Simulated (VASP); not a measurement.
ScN (rock salt): computed properties

All values below come from PBEsol GGA, VASP's PBE PAW potentials (set 64) (plane waves; VASP).

```json
{
 "space_group": "Fm-3m (225)",
 "cell": "a = b = c = 4.4725 Å, α = β = γ = 90.00°",
 "volume_per_atom": "11.18 Å³/atom",
 "band gap (over mesh and band path)": "none (metal, semimetal or under 0.01 eV)",
 "hill_bulk_modulus": "214 GPa",
 "hill_shear_modulus": "166 GPa",
 "Poisson's ratio": "0.191",
 "density": "4.38 g/cm³",
 "optical Γ-point spectrum": "306 (×3) cm⁻¹",
 "C11": "428 GPa",
 "C12": "106 GPa",
 "C44": "171 GPa"
}
```

ScN is taken in the cubic space group Fm-3m (No. 225), the rock salt structure, Pearson symbol cF8. Conventional cell: a = 4.473 Å, b = 4.473 Å, c = 4.473 Å, α = 90.00°, β = 90.00°, γ = 90.00°. Sc on 4a is surrounded by 6 N at 2.236 Å (octahedral). N on 4b is coordinated by 6 Sc at 2.236 Å (octahedral). (Neighbours: up to the widest gap in distance over summed covalent radii, below 1.35, at either atom; cation-cation and far metal-metal contacts left out.)
(The calculation used a cell of 2 atoms; values per cell refer to that cell.)

Measured: a 4.501 Å (computed value off by -0.6 %), as given by Chinedu E. Ekuma et al., AIP Advances (2012), arXiv:1206.4277. The calculation is for a static lattice, while the measured a holds thermal and zero-point effects, which are part of the difference. Finite-difference elastic constants of metals are sensitive to mesh and smearing; shear constants can be off by tens of GPa.

The compound is ScN in the rock salt structure. It was relaxed first. Symmetry was kept, so distortions that lower it aren't found.
